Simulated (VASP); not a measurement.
# Y2Si3Rh (P6_3/mmc) in VASP: notebook

One crystal, Y2Si3Rh, is run at these levels: PBE; tasks: relaxation of cell and atoms.

All numbers are computed with VASP 6.6.1; they aren't measurements. Logs are shortened: lines on timing, memory, paths and dates and some standing lists are left out, and cuts for length are marked.

**1. Starting point**

It takes space group P6_3/mmc (No. 194, hexagonal). The conventional cell has a = 8.180 Å, b = 8.180 Å, c = 7.943 Å, α = 90.00°, β = 90.00°, γ = 120.00°. Around Y (site symmetry -6m2) lie 12 Si at 3.09 Å. Y (site symmetry mm2) is surrounded by 4 Rh at 3.03 to 3.17 Å and 8 Si at 3.04 to 3.13 Å. Si (site symmetry m) has 2 Si at 2.37 Å and 1 Rh at 2.37 Å as nearest neighbours. Rh (site symmetry 3m) is surrounded by 3 Si at 2.37 Å.

The cell is a database's computed one.

**2. Relaxation of cell and atoms, PBE**

Input file INCAR:

```
PREC     = Accurate       # precision mode
ENCUT    = 600            # plane-wave cutoff, eV
EDIFF    = 1E-6           # SCF threshold, eV
ISMEAR   = 1              # smearing method
SIGMA    = 0.1            # smearing width, eV
LREAL    = F              # projectors in reciprocal space
LASPH    = T              # aspherical terms in the spheres
NELM     = 80             # most SCF steps
ALGO     = Normal         # electronic algorithm
ISIF     = 3              # what is computed and relaxed
LWAVE    = F              # write WAVECAR
LCHARG   = F              # write CHGCAR
GGA      = PE             # functional
IBRION   = 2              # ionic algorithm
NSW      = 90             # ionic steps
EDIFFG   = -0.01          # ionic threshold
KPAR     = 8
```

Input file KPOINTS:

```
regular mesh
0
Gamma
  6 6 5
```

Input file POSCAR:

```
Y2Si3Rh
1.0
    8.1804857007      0.0000000000      0.0000000000
   -4.0902428503      7.0845084321      0.0000000000
    0.0000000000      0.0000000000      7.9425500000
Y Si Rh
8 12 4
Direct
    0.0000000000      0.0000000000      0.7500000000
    0.0000000000      0.0000000000      0.2500000000
    0.4914150000      0.9828300000      0.7500000000
    0.0171700000      0.5085850000      0.7500000000
    0.4914150000      0.5085850000      0.7500000000
    0.5085850000      0.0171700000      0.2500000000
    0.9828300000      0.4914150000      0.2500000000
    0.5085850000      0.4914150000      0.2500000000
    0.8330710000      0.6661420000      0.9994680000
    0.3338580000      0.1669290000      0.9994680000
    0.8330710000      0.1669290000      0.9994680000
    0.1669290000      0.3338580000      0.0005320000
    0.6661420000      0.8330710000      0.0005320000
    0.1669290000      0.8330710000      0.0005320000
    0.1669290000      0.3338580000      0.4994680000
    0.6661420000      0.8330710000      0.4994680000
    0.1669290000      0.8330710000      0.4994680000
    0.8330710000      0.6661420000      0.5005320000
    0.3338580000      0.1669290000      0.5005320000
    0.8330710000      0.1669290000      0.5005320000
    0.6666666700      0.3333333300      0.9681080000
    0.3333333300      0.6666666700      0.0318920000
    0.3333333300      0.6666666700      0.4681080000
    0.6666666700      0.3333333300      0.5318920000
```

Potentials or basis: VASP PAW PBE potentials, release 64 (Y_sv, Si, Rh_pv).

Started as:

```console
cat potpaw_PBE.64/Y_sv/POTCAR potpaw_PBE.64/Si/POTCAR potpaw_PBE.64/Rh_pv/POTCAR > POTCAR
mpirun -np 8 vasp_std > vasp.out
```

OUTCAR:

```text
PREC = Accurate
   ENCUT = 600
   EDIFF = 1E-6
   ISMEAR = 1
   LREAL = F
   LASPH = T
   NELM = 80
   ISIF = 3
   GGA = PE
   IBRION = 2
   NSW = 90
   EDIFFG = -0.01

 ion  position               nearest neighbor table
   1  0.000  0.000  0.750-  11 3.09  20 3.09  18 3.09   9 3.09  19 3.09  10 3.09  17 3.09  14 3.09
                            12 3.09  15 3.09  13 3.09  16 3.09   2 3.97   2 3.97   4 4.09   4 4.09
   2  0.000  0.000  0.250-  14 3.09  17 3.09  15 3.09  12 3.09  16 3.09  13 3.09  11 3.09  20 3.09
                            18 3.09   9 3.09  19 3.09  10 3.09   1 3.97   1 3.97   7 4.09   7 4.09
   3  0.491  0.983  0.750-  21 3.03  24 3.03  13 3.04  16 3.04  14 3.04  17 3.04  10 3.13  19 3.13
                            11 3.13  20 3.13  23 3.17  22 3.17   5 3.88   4 3.88   6 3.98   6 3.98
   4  0.017  0.509  0.750-  21 3.03  24 3.03  12 3.04  15 3.04  14 3.04  17 3.04   9 3.13  18 3.13
                            11 3.13  20 3.13  23 3.17  22 3.17   5 3.88   3 3.88   7 3.98   7 3.98
   5  0.491  0.509  0.750-  21 3.03  24 3.03  13 3.04  16 3.04  15 3.04  12 3.04  10 3.13  19 3.13
                            18 3.13   9 3.13  23 3.17  22 3.17   3 3.88   4 3.88   8 3.98   8 3.98
   6  0.509  0.017  0.250-  22 3.03  23 3.03  10 3.04  19 3.04  11 3.04  20 3.04  13 3.13  16 3.13
                            14 3.13  17 3.13  21 3.17  24 3.17   8 3.88   7 3.88   3 3.98   3 3.98
   7  0.983  0.491  0.250-  22 3.03  23 3.03   9 3.04  18 3.04  11 3.04  20 3.04  12 3.13  15 3.13
                            14 3.13  17 3.13  21 3.17  24 3.17   8 3.88   6 3.88   4 3.98   4 3.98
   8  0.509  0.491  0.250-  22 3.03  23 3.03  10 3.04  19 3.04  18 3.04   9 3.04  13 3.13  16 3.13
                            15 3.13  12 3.13  21 3.17  24 3.17   6 3.88   7 3.88   5 3.98   5 3.98
   9  0.833  0.666  0.999-  13 2.37  14 2.37  21 2.37   7 3.04   8 3.04   1 3.09   2 3.09   4 3.13
[... 17 lines left out ...]
  18  0.833  0.666  0.501-  16 2.37  17 2.37  24 2.37   7 3.04   8 3.04   1 3.09   2 3.09   4 3.13
                             5 3.13
  19  0.334  0.167  0.501-  15 2.37  17 2.37  24 2.37   6 3.04   8 3.04   1 3.09   2 3.09   3 3.13
                             5 3.13
  20  0.833  0.167  0.501-  16 2.37  15 2.37  24 2.37   7 3.04   6 3.04   1 3.09   2 3.09   4 3.13
                             3 3.13
  21  0.667  0.333  0.968-  11 2.37   9 2.37  10 2.37   3 3.03   4 3.03   5 3.03   6 3.17   7 3.17
                             8 3.17
  22  0.333  0.667  0.032-  14 2.37  12 2.37  13 2.37   6 3.03   7 3.03   8 3.03   3 3.17   4 3.17
                             5 3.17
  23  0.333  0.667  0.468-  17 2.37  15 2.37  16 2.37   6 3.03   7 3.03   8 3.03   3 3.17   4 3.17
                             5 3.17
  24  0.667  0.333  0.532-  20 2.37  18 2.37  19 2.37   3 3.03   4 3.03   5 3.03   6 3.17   7 3.17
                             8 3.17

  LATTYP: Found a hexagonal cell.
 ALAT       =     8.1804857007
 C/A-ratio  =     0.9709142330

  Lattice vectors:

 A1 = (   8.1804857007,   0.0000000000,   0.0000000000)
 A2 = (  -4.0902428503,   7.0845084321,   0.0000000000)
 A3 = (   0.0000000000,   0.0000000000,   7.9425500000)

Analysis of symmetry for initial positions (statically):
=====================================================================
 Subroutine PRICEL returns:
 Original cell was already a primitive cell.

 Routine SETGRP: Setting up the symmetry group for a
 hexagonal supercell.

 Subroutine GETGRP returns: Found 24 space group operations
 (whereof 12 operations were pure point group operations)
 out of a pool of 24 trial point group operations.

The static configuration has the point symmetry D_3d.
 The point group associated with its full space group is D_6h.

Analysis of symmetry for dynamics (positions and initial velocities):
=====================================================================
 Subroutine PRICEL returns:
 Original cell was already a primitive cell.

 Routine SETGRP: Setting up the symmetry group for a
 hexagonal supercell.

 Subroutine GETGRP returns: Found 24 space group operations
 (whereof 12 operations were pure point group operations)
 out of a pool of 24 trial point group operations.

The dynamic configuration has the point symmetry D_3d.
 The point group associated with its full space group is D_6h.

 Subroutine INISYM returns: Found 24 space group operations
 (whereof 12 operations are pure point group operations),
 and found     1 'primitive' translations

----------------------------------------------------------------------------------------

                                     Primitive cell

  volume of cell :     460.3083

  direct lattice vectors                    reciprocal lattice vectors
     8.180485701  0.000000000  0.000000000     0.122242130  0.070576527  0.000000000
    -4.090242850  7.084508432  0.000000000     0.000000000  0.141153054  0.000000000
     0.000000000  0.000000000  7.942550000     0.000000000  0.000000000  0.125904149

  length of vectors
     8.180485701  8.180485701  7.942550000     0.141153054  0.141153054  0.125904149

  position of ions in fractional coordinates (direct lattice)
[... 58 lines left out ...]
 generate k-points for:    6    6    5

 Generating k-lattice:

  Cartesian coordinates                     Fractional coordinates (reciprocal lattice)
     0.020373688  0.011762754  0.000000000     0.166666667  0.000000000  0.000000000
     0.000000000  0.023525509  0.000000000     0.000000000  0.166666667  0.000000000
     0.000000000  0.000000000  0.025180830     0.000000000  0.000000000  0.200000000

  Length of vectors
     0.023525509  0.023525509  0.025180830

  Shift w.r.t. Gamma in fractional coordinates (k-lattice)
     0.000000000  0.000000000  0.000000000

 Subroutine IBZKPT returns following result:
 ===========================================

 Found     21 irreducible k-points:

 Following reciprocal coordinates:
            Coordinates               Weight
  0.000000  0.000000  0.000000      1.000000
  0.166667 -0.000000  0.000000      6.000000
  0.333333  0.000000  0.000000      6.000000
  0.500000 -0.000000  0.000000      3.000000
  0.166667  0.166667  0.000000      6.000000
  0.333333  0.166667  0.000000     12.000000
[... 13 lines left out ...]
  0.333333  0.166667  0.400000     24.000000
  0.333333  0.333333  0.400000      4.000000
   k-points           NKPTS =     21   k-points in BZ     NKDIM =     21   number of bands    NBANDS=    117
   number of dos      NEDOS =    301   number of ions     NIONS =     24
   total plane-waves  NPLWV = 313600
   dimension x,y,z NGX =    70 NGY =   70 NGZ =   64
   dimension x,y,z NGXF=   140 NGYF=  140 NGZF=  128
   ions per type =               8  12   4
   NGX,Y,Z   is equivalent  to a cutoff of  14.23, 14.23, 13.40 a.u.
   NGXF,Y,Z  is equivalent  to a cutoff of  28.45, 28.45, 26.79 a.u.
 SYSTEM =  unknown system
   PREC   = accura    normal or accurate (medium, high low for compatibility)
   ISTART =      0    job   : 0-new  1-cont  2-samecut
   ICHARG =      2    charge: 1-file 2-atom 10-const
   ISPIN  =      1    spin polarized calculation?
   LNONCOLLINEAR =      F non collinear calculations
   LSORBIT =      F    spin-orbit coupling
   LASPH  =      T    aspherical Exc in radial PAW
   ENCUT  =  600.0 eV  44.10 Ry    6.64 a.u.  16.34 16.34 15.86*2*pi/ulx,y,z
   NELM   =     80;   NELMIN=  2; NELMDL= -5     # of ELM steps
   EDIFF  = 0.1E-05   stopping-criterion for ELM
   LREAL  =      F    real-space projection
   EDIFFG = -.1E-01   stopping-criterion for IOM
   NSW    =     90    number of steps for IOM
   IBRION =      2    ionic relax: 0-MD 1-quasi-New 2-CG
   NFREE  =      1    steps in history (QN), initial steepest desc. (CG)
   ISIF   =      3    stress and relaxation
   ISYM   =      2    0-nonsym 1-usesym 2-fastsym
   POTIM  = 0.5000    time-step for ionic-motion
   TEBEG  =    0.0;   TEEND  =   0.0 temperature during run
   PSTRESS=    0.0 pullay stress
   NELECT =     196.0000    total number of electrons
   NUPDOWN=      -1.0000    fix difference up-down
   EMIN   =  10.00;   EMAX   =-10.00  energy-range for DOS
   EFERMI =   0.00;   METHOD = LEGACY
   ISMEAR =     1;   SIGMA  =   0.10  broadening in eV -4-tet -1-fermi 0-gaus
   EFERMI_NEDOS =   21; number of points for ismear=-14 and -15
   IALGO  =     38    algorithm
   IMIX   =      4    mixing-type and parameters
     AMIX     =   0.40;   BMIX     =  1.00
     AMIX_MAG =   1.60;   BMIX_MAG =  1.00
  volume/ion in A,a.u.               =      19.18       129.43
  Fermi-wavevector in a.u.,A,eV,Ry     =   1.231622  2.327427 20.638562  1.516892
  Thomas-Fermi vector in A             =   2.366424
   LORBIT       =      0    0 simple, 1 ext, 2 COOP (PROOUT), +10 PAW based schemes
   GGA     = PE    functional components
   LHFCALC =     F    Hartree Fock is set to
   AEXX    =    0.0000 exact exchange contribution
   IVDW    =     0    specifies the selected vdW correction
   LEPSILON=     F    determine dielectric tensor
   LRPA    =     F    only Hartree local field effects (RPA)
 conjugate gradient relaxation of ions
 non-spin polarized calculation
 Methfessel and Paxton  Order N= 1 SIGMA  =   0.10
  energy-cutoff  :      600.00
  volume of cell :      460.31
 maximum number of plane-waves:     15427
 NGX is ok and might be reduce to    70
   NGX = 33   NGY = 33   NGZ = 31

--------------------------------------- Ionic step        1  -------------------------------------------

 number of electron     195.9999994 magnetization

 Free energy of the ion-electron system (eV)
  ---------------------------------------------------
  ext. energy  EPLUGINS =         0.00000000
  ---------------------------------------------------
  free energy    TOTEN  =      -168.22122791 eV

  energy without entropy =     -168.22173338  energy(sigma->0) =     -168.22139640

------------------------ aborting loop because EDIFF is reached ----------------------------------------

  FORCE on cell =-STRESS in cart. coord.  units (eV):
  Direction    XX          YY          ZZ          XY          YZ          ZX
  --------------------------------------------------------------------------------------
  -------------------------------------------------------------------------------------
  Total       -1.4246768     -1.4246768     -1.7994712     -0.0000000      0.0000000     -0.0000000
  in kB       -4.9588181     -4.9588181     -6.2633504     -0.0000000      0.0000000     -0.0000000
  external PRESSURE =      -5.3936622 kB  Pullay stress =       0.0000000 kB
[... 161 lines left out ...]
--------------------------------------- Ionic step        4  -------------------------------------------

 number of electron     195.9999994 magnetization

 Free energy of the ion-electron system (eV)
  ---------------------------------------------------
  ext. energy  EPLUGINS =         0.00000000
  ---------------------------------------------------
  free energy    TOTEN  =      -168.22612945 eV

  energy without entropy =     -168.22658855  energy(sigma->0) =     -168.22628249

 E-fermi :   6.7687     XC(G=0): -10.8718

 val. band max:        6.7466868964   @ k =   0.1667  -0.0000   0.0000
 cond. band min:       6.7827054907   @ k =   0.1667  -0.0000   0.2000
 fundamental gap:      0.0360185944
 Fermi energy:         6.7686626602

 k-point     1 :       0.0000    0.0000    0.0000
  band No.  band energies     occupation
      1     -39.4209      2.00000
      2     -39.4209      2.00000
      3     -39.4199      2.00000
      4     -39.4199      2.00000
      5     -39.4189      2.00000
      6     -39.4189      2.00000
[... 2362 lines left out ...]
    109       8.8824      0.00000
    110       8.8824      0.00000
 [bands above 110 left out]

------------------------ aborting loop because EDIFF is reached ----------------------------------------

  FORCE on cell =-STRESS in cart. coord.  units (eV):
  Direction    XX          YY          ZZ          XY          YZ          ZX
  --------------------------------------------------------------------------------------
  -------------------------------------------------------------------------------------
  Total        0.0734134      0.0734134     -0.1107762      0.0000000      0.0000000      0.0000000
  in kB        0.2568514      0.2568514     -0.3875728      0.0000000      0.0000000      0.0000000
  external PRESSURE =       0.0420434 kB  Pullay stress =       0.0000000 kB
[... 39 lines left out ...]
  FREE ENERGIE OF THE ION-ELECTRON SYSTEM (eV)
  ---------------------------------------------------
  free  energy   TOTEN  =      -168.2261294543 eV

  energy  without entropy=     -168.2265885464  energy(sigma->0) =     -168.22628249

 reached required accuracy - stopping structural energy minimisation
```

Wall time 33 min (8 MPI ranks of Intel Xeon Platinum 8488C (Sapphire Rapids), shared host); peak memory 1.5 GiB.

Results:

```
Free energy                            : -168.2261 eV
Relaxed volume                         : 19.08 Å³/atom
Relaxed cell                           : a = 8.172 Å, b = 8.172 Å, c = 7.918 Å, α = 90.00°, β = 90.00°, γ = 120.00°
Space group after relaxing (to 0.05 Å) : P6_3/mmc (No. 194)
Energy gained by relaxing              : 0.2 meV/atom
Ionic steps                            : 4
Pressure after relaxing                : 0.0 GPa
Largest force after relaxing           : 0.009 eV/Å
Band gap on the k mesh                 : none (metal or under the smearing width)
```

Forces on the atoms (eV/Å):
```
Y    0.000  0.000  0.000
Y    0.000  0.000  0.000
Y    0.000  0.009  0.000
Y   -0.008 -0.005  0.000
Y    0.008 -0.005  0.000
Y    0.000 -0.009  0.000
Y    0.008  0.005  0.000
Y   -0.008  0.005  0.000
Si   0.000  0.002 -0.003
Si  -0.002 -0.001 -0.003
Si   0.002 -0.001 -0.003
Si   0.000 -0.002  0.003
Si   0.002  0.001  0.003
Si  -0.002  0.001  0.003
Si   0.000 -0.002 -0.003
Si   0.002  0.001 -0.003
Si  -0.002  0.001 -0.003
Si   0.000  0.002  0.003
Si  -0.002 -0.001  0.003
Si   0.002 -0.001  0.003
Rh   0.000  0.000  0.008
Rh   0.000  0.000 -0.008
Rh   0.000  0.000  0.008
Rh   0.000  0.000 -0.008
```

The path:
| step | energy change (eV) | largest force (eV/Å) | pressure (GPa) | volume (Å³) |
| --- | --- | --- | --- | --- |
| 1 | 0.0000 | 0.0375 | -0.54 | 460.31 |
| 2 | -0.0011 | 0.0145 | 0.52 | 456.02 |
| 3 | -0.0043 | 0.0157 | 0.03 | 458.00 |
| 4 | -0.0049 | 0.0094 | 0.00 | 457.93 |

Final structure:
```
CELL_PARAMETERS angstrom
8.17182 0.00000 0.00000
-4.08591 7.07701 0.00000
0.00000 0.00000 7.91836
ATOMIC_POSITIONS crystal
Y 0.00000 0.00000 0.75000
Y 0.00000 0.00000 0.25000
Y 0.49151 0.98302 0.75000
Y 0.01698 0.50849 0.75000
Y 0.49151 0.50849 0.75000
Y 0.50849 0.01698 0.25000
Y 0.98302 0.49151 0.25000
Y 0.50849 0.49151 0.25000
Si 0.83296 0.66593 0.99942
Si 0.33407 0.16704 0.99942
Si 0.83296 0.16704 0.99942
Si 0.16704 0.33407 0.00058
Si 0.66593 0.83296 0.00058
Si 0.16704 0.83296 0.00058
Si 0.16704 0.33407 0.49942
Si 0.66593 0.83296 0.49942
Si 0.16704 0.83296 0.49942
Si 0.83296 0.66593 0.50058
Si 0.33407 0.16704 0.50058
Si 0.83296 0.16704 0.50058
Rh 0.66667 0.33333 0.96825
Rh 0.33333 0.66667 0.03175
Rh 0.33333 0.66667 0.46825
Rh 0.66667 0.33333 0.53175
```

Levels at points of the mesh, in eV from the Fermi level:
```csv
k point,band 96,band 97,band 98,band 99,band 100,band 101
"(0.00, 0.00, 0.00)",-0.46,-0.46,0.30,0.30,0.82,0.82
"(0.50, 0.00, 0.00)",-0.76,-0.56,-0.30,0.46,0.67,0.71
```

[end of part 1 of 2]
